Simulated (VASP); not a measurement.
# SiC (Moissanite 3C) (F-43m) in VASP: single point with LDA

Aim: the single point of SiC (Moissanite 3C) with LDA.

Everything below comes from runs of VASP 6.6.1. Logs are shortened: lines on timing, memory, paths and dates and some standing lists are left out, and cuts for length are marked.

## Step 1: The cell of the first run

It takes space group F-43m (No. 216, cubic). Conventional cell: a = 4.429 Å, b = 4.429 Å, c = 4.429 Å, α = 90.00°, β = 90.00°, γ = 90.00°. Si (site symmetry -43m) has 4 C at 1.92 Å within 2.5 Å. C (site symmetry -43m) has 4 Si at 1.92 Å within 2.5 Å.

## Step 2: Single point, LDA

Input file INCAR:

```
ALGO     = Normal         # electronic algorithm
EDIFF    = 1E-6           # SCF threshold, eV
ENCUT    = 520            # plane-wave cutoff, eV
ISIF     = 2              # what is computed and relaxed
ISMEAR   = 0              # smearing method
LASPH    = T              # aspherical terms in the spheres
LCHARG   = F              # write CHGCAR
LREAL    = F              # projectors in reciprocal space
LUSENCCL = F            
LWAVE    = F              # write WAVECAR
NBANDS   = 11             # bands
NELM     = 80             # most SCF steps
PREC     = Accurate       # precision mode
SIGMA    = 0.01           # smearing width, eV
```

Input file KPOINTS:

```
k-points
0
Gamma
  4 4 4
```

Input file POSCAR:

```
SiC
1.0
    0.0000000000      2.2147276615      2.2147276615
    2.2147276615      0.0000000000      2.2147276615
    2.2147276615      2.2147276615      0.0000000000
Si C
1 1
Direct
    0.0000000000      0.0000000000      0.0000000000
    0.7500000000      0.7500000000      0.7500000000
```

Potentials or basis: VASP PAW LDA potentials, release 64 (Si, C).

Run with:

```sh
$ cat potpaw_LDA.64/Si/POTCAR potpaw_LDA.64/C/POTCAR > POTCAR
$ mpirun -np 1 vasp_std > vasp.out
```

OUTCAR:

```text
EDIFF = 1E-6
   ENCUT = 520
   ISIF = 2
   ISMEAR = 0
   LASPH = T
   LREAL = F
   NELM = 80
   PREC = Accurate

 ion  position               nearest neighbor table
   1  0.000  0.000  0.000-   2 1.92   2 1.92   2 1.92   2 1.92
   2  0.750  0.750  0.750-   1 1.92   1 1.92   1 1.92   1 1.92

  LATTYP: Found a face centered cubic cell.
 ALAT       =     4.4294553230

  Lattice vectors:

 A1 = (   0.0000000000,   2.2147276615,   2.2147276615)
 A2 = (   2.2147276615,   0.0000000000,   2.2147276615)
 A3 = (   2.2147276615,   2.2147276615,   0.0000000000)

Analysis of symmetry for initial positions (statically):
=====================================================================
 Subroutine PRICEL returns:
 Original cell was already a primitive cell.

 Routine SETGRP: Setting up the symmetry group for a
 face centered cubic supercell.

 Subroutine GETGRP returns: Found 24 space group operations
 (whereof 24 operations were pure point group operations)
 out of a pool of 48 trial point group operations.

The static configuration has the point symmetry T_d .

Analysis of symmetry for dynamics (positions and initial velocities):
=====================================================================
 Subroutine PRICEL returns:
 Original cell was already a primitive cell.

 Routine SETGRP: Setting up the symmetry group for a
 face centered cubic supercell.

 Subroutine GETGRP returns: Found 24 space group operations
 (whereof 24 operations were pure point group operations)
 out of a pool of 48 trial point group operations.

The dynamic configuration has the point symmetry T_d .

 Subroutine INISYM returns: Found 24 space group operations
 (whereof 24 operations are pure point group operations),
 and found     1 'primitive' translations

----------------------------------------------------------------------------------------

                                     Primitive cell

  volume of cell :      21.7266

  direct lattice vectors                    reciprocal lattice vectors
     0.000000000  2.214727661  2.214727661    -0.225761392  0.225761392  0.225761392
     2.214727661  0.000000000  2.214727661     0.225761392 -0.225761392  0.225761392
     2.214727661  2.214727661  0.000000000     0.225761392  0.225761392 -0.225761392

  length of vectors
     3.132097896  3.132097896  3.132097896     0.391030202  0.391030202  0.391030202

  position of ions in fractional coordinates (direct lattice)
     0.000000000  0.000000000  0.000000000
     0.750000000  0.750000000  0.750000000

  ion indices of the primitive-cell ions
   primitive index   ion index
                 1           1
                 2           2

----------------------------------------------------------------------------------------

 KPOINTS: k-points

Automatic generation of k-mesh.
 Grid dimensions read from file:
 generate k-points for:    4    4    4

 Generating k-lattice:

  Cartesian coordinates                     Fractional coordinates (reciprocal lattice)
    -0.056440348  0.056440348  0.056440348     0.250000000  0.000000000  0.000000000
     0.056440348 -0.056440348  0.056440348     0.000000000  0.250000000  0.000000000
     0.056440348  0.056440348 -0.056440348     0.000000000  0.000000000  0.250000000

  Length of vectors
     0.097757550  0.097757550  0.097757550

  Shift w.r.t. Gamma in fractional coordinates (k-lattice)
     0.000000000  0.000000000  0.000000000

 Subroutine IBZKPT returns following result:
 ===========================================

 Found      8 irreducible k-points:

 Following reciprocal coordinates:
            Coordinates               Weight
  0.000000  0.000000  0.000000      1.000000
  0.250000  0.000000  0.000000      8.000000
  0.500000  0.000000  0.000000      4.000000
  0.250000  0.250000  0.000000      6.000000
  0.500000  0.250000  0.000000     24.000000
 -0.250000  0.250000  0.000000     12.000000
  0.500000  0.500000  0.000000      3.000000
 -0.250000  0.500000  0.250000      6.000000
   k-points           NKPTS =      8   k-points in BZ     NKDIM =      8   number of bands    NBANDS=     11
   number of dos      NEDOS =    301   number of ions     NIONS =      2
   total plane-waves  NPLWV =  13824
   dimension x,y,z NGX =    24 NGY =   24 NGZ =   24
   dimension x,y,z NGXF=    48 NGYF=   48 NGZF=   48
   ions per type =               1   1
   NGX,Y,Z   is equivalent  to a cutoff of  12.74, 12.74, 12.74 a.u.
   NGXF,Y,Z  is equivalent  to a cutoff of  25.48, 25.48, 25.48 a.u.
 SYSTEM =  unknown system
   PREC   = accura    normal or accurate (medium, high low for compatibility)
   ISTART =      0    job   : 0-new  1-cont  2-samecut
   ICHARG =      2    charge: 1-file 2-atom 10-const
   ISPIN  =      1    spin polarized calculation?
   LNONCOLLINEAR =      F non collinear calculations
   LSORBIT =      F    spin-orbit coupling
   LASPH  =      T    aspherical Exc in radial PAW
   ENCUT  =  520.0 eV  38.22 Ry    6.18 a.u.   5.82  5.82  5.82*2*pi/ulx,y,z
   NELM   =     80;   NELMIN=  2; NELMDL= -5     # of ELM steps
   EDIFF  = 0.1E-05   stopping-criterion for ELM
   LREAL  =      F    real-space projection
   EDIFFG = 0.1E-04   stopping-criterion for IOM
   NSW    =      0    number of steps for IOM
   IBRION =     -1    ionic relax: 0-MD 1-quasi-New 2-CG
   NFREE  =      0    steps in history (QN), initial steepest desc. (CG)
   ISIF   =      2    stress and relaxation
   ISYM   =      2    0-nonsym 1-usesym 2-fastsym
   POTIM  = 0.5000    time-step for ionic-motion
   TEBEG  =    0.0;   TEEND  =   0.0 temperature during run
   PSTRESS=    0.0 pullay stress
   NELECT =       8.0000    total number of electrons
   NUPDOWN=      -1.0000    fix difference up-down
   EMIN   =  10.00;   EMAX   =-10.00  energy-range for DOS
   EFERMI =   0.00;   METHOD = LEGACY
   ISMEAR =     0;   SIGMA  =   0.01  broadening in eV -4-tet -1-fermi 0-gaus
   EFERMI_NEDOS =   21; number of points for ismear=-14 and -15
   IALGO  =     38    algorithm
   IMIX   =      4    mixing-type and parameters
     AMIX     =   0.40;   BMIX     =  1.00
     AMIX_MAG =   1.60;   BMIX_MAG =  1.00
  volume/ion in A,a.u.               =      10.86        73.31
  Fermi-wavevector in a.u.,A,eV,Ry     =   1.173387  2.217379 18.732996  1.376836
  Thomas-Fermi vector in A             =   2.309801
   LORBIT       =      0    0 simple, 1 ext, 2 COOP (PROOUT), +10 PAW based schemes
   GGA     = CA    functional components
   LHFCALC =     F    Hartree Fock is set to
   AEXX    =    0.0000 exact exchange contribution
   IVDW    =     0    specifies the selected vdW correction
   LEPSILON=     F    determine dielectric tensor
   LRPA    =     F    only Hartree local field effects (RPA)
 non-spin polarized calculation
 Gauss-broadening in eV      SIGMA  =   0.01
  energy-cutoff  :      520.00
  volume of cell :       21.73
 maximum number of plane-waves:       604
   NGX = 11   NGY = 11   NGZ = 11

 number of electron       8.0000001 magnetization

 Free energy of the ion-electron system (eV)
  ---------------------------------------------------
  ext. energy  EPLUGINS =         0.00000000
  ---------------------------------------------------
  free energy    TOTEN  =       -16.45508440 eV

  energy without entropy =      -16.45508440  energy(sigma->0) =      -16.45508440

 E-fermi :   7.6337     XC(G=0): -11.3405

 val. band max:        7.5737609609   @ k =   0.0000   0.0000   0.0000
 cond. band min:       8.8635042536   @ k =   0.5000   0.5000   0.0000
 fundamental gap:      1.2897432927
 Fermi energy:         7.6337347701

 k-point     1 :       0.0000    0.0000    0.0000
  band No.  band energies     occupation
      1      -7.3942      2.00000
      2       7.5738      2.00000
      3       7.5738      2.00000
      4       7.5738      2.00000
      5      13.2773      0.00000
      6      14.3880      0.00000
      7      14.3880      0.00000
      8      14.3880      0.00000
      9      21.7056      0.00000
     10      21.7056      0.00000
     11      22.9450      0.00000

 k-point     2 :       0.2500    0.0000    0.0000
  band No.  band energies     occupation
      1      -6.2379      2.00000
      2       3.3660      2.00000
      3       6.9676      2.00000
      4       6.9676      2.00000
      5      13.0527      0.00000
      6      15.0233      0.00000
      7      15.0233      0.00000
      8      16.3814      0.00000
      9      20.3006      0.00000
     10      20.3006      0.00000
     11      22.0489      0.00000

 k-point     3 :       0.5000    0.0000    0.0000
  band No.  band energies     occupation
      1      -3.9405      2.00000
      2      -0.7560      2.00000
      3       6.5245      2.00000
      4       6.5245      2.00000
      5      12.4937      0.00000
      6      14.4549      0.00000
      7      14.4549      0.00000
      8      17.1880      0.00000
      9      22.9026      0.00000
     10      24.0844      0.00000
     11      24.0844      0.00000

 k-point     4 :       0.2500    0.2500    0.0000
  band No.  band energies     occupation
      1      -5.8483      2.00000
      2       4.2587      2.00000
      3       5.6766      2.00000
      4       5.6766      2.00000
      5      11.3382      0.00000
      6      13.5486      0.00000
      7      17.5448      0.00000
      8      17.5448      0.00000
      9      18.4817      0.00000
     10      23.4407      0.00000
     11      27.3443      0.00000

 k-point     5 :       0.5000    0.2500    0.0000
  band No.  band energies     occupation
      1      -3.5633      2.00000
      2       0.6455      2.00000
      3       3.6902      2.00000
      4       5.3075      2.00000
      5      11.0981      0.00000
      6      15.0988      0.00000
      7      17.4343      0.00000
      8      17.5552      0.00000
      9      20.8146      0.00000
     10      24.4258      0.00000
     11      26.9049      0.00000

 k-point     6 :      -0.2500    0.2500    0.0000
  band No.  band energies     occupation
      1      -4.4656      2.00000
      2       1.7466      2.00000
      3       3.3215      2.00000
      4       6.3975      2.00000
      5      12.7946      0.00000
      6      15.8319      0.00000
      7      16.1409      0.00000
      8      16.8230      0.00000
      9      19.4697      0.00000
     10      22.2591      0.00000
     11      26.5484      0.00000

 k-point     7 :       0.5000    0.5000    0.0000
  band No.  band energies     occupation
      1      -2.4986      2.00000
      2      -0.1220      2.00000
      3       4.4561      2.00000
      4       4.4561      2.00000
      5       8.8635      0.00000
      6      11.5447      0.00000
      7      20.8183      0.00000
      8      20.8183      0.00000
      9      21.4962      0.00000
     10      26.9887      0.00000
     11      28.9198      0.00000

 k-point     8 :      -0.2500    0.5000    0.2500
  band No.  band energies     occupation
      1      -2.2750      2.00000
      2       0.5810      2.00000
      3       2.7433      2.00000
      4       3.0108      2.00000
      5      12.6046      0.00000
      6      16.3752      0.00000
      7      16.4966      0.00000
      8      16.9255      0.00000
      9      20.9956      0.00000
     10      24.3228      0.00000
     11      27.5857      0.00000

------------------------ aborting loop because EDIFF is reached ----------------------------------------

  FORCE on cell =-STRESS in cart. coord.  units (eV):
  Direction    XX          YY          ZZ          XY          YZ          ZX
  --------------------------------------------------------------------------------------
  -------------------------------------------------------------------------------------
  Total       -1.7805134     -1.7805134     -1.7805134     -0.0000000      0.0000000      0.0000000
  in kB     -131.3000321   -131.3000321   -131.3000321     -0.0000000      0.0000000      0.0000000
  external PRESSURE =    -131.3000321 kB  Pullay stress =       0.0000000 kB

 VOLUME and BASIS-vectors are now :
 -----------------------------------------------------------------------------
  energy-cutoff  :      520.00
  volume of cell :       21.73
      direct lattice vectors                 reciprocal lattice vectors
     0.000000000  2.214727661  2.214727661    -0.225761392  0.225761392  0.225761392
     2.214727661  0.000000000  2.214727661     0.225761392 -0.225761392  0.225761392
     2.214727661  2.214727661  0.000000000     0.225761392  0.225761392 -0.225761392

 POSITION                                       TOTAL-FORCE (eV/Angst)
 -----------------------------------------------------------------------------------
      0.00000      0.00000      0.00000        -0.000000     -0.000000     -0.000000
      3.32209      3.32209      3.32209         0.000000      0.000000      0.000000
 -----------------------------------------------------------------------------------
    total drift:                               -0.000000     -0.000000     -0.000000

  FREE ENERGIE OF THE ION-ELECTRON SYSTEM (eV)
  ---------------------------------------------------
  free  energy   TOTEN  =       -16.4550843991 eV

  energy  without entropy=      -16.4550843991  energy(sigma->0) =      -16.45508440
```

Run time: 9.9 s. Hardware: 1 × NVIDIA H100 80GB with 1 thread of AMD EPYC 7R13 (Zen 3), shared host; peak memory 1.2 GiB.

Results:

| Property | Result |
| --- | --- |
| Free energy | -16.4551 eV |
| Pressure | -13.1 GPa |
| Band gap on the k mesh | 1.29 eV, indirect (least direct gap 4.41 eV) |

Caveat: the k points lie up to 0.61 Å⁻¹ apart. A hybrid or GW would open this gap; LDA tends to underestimate it.
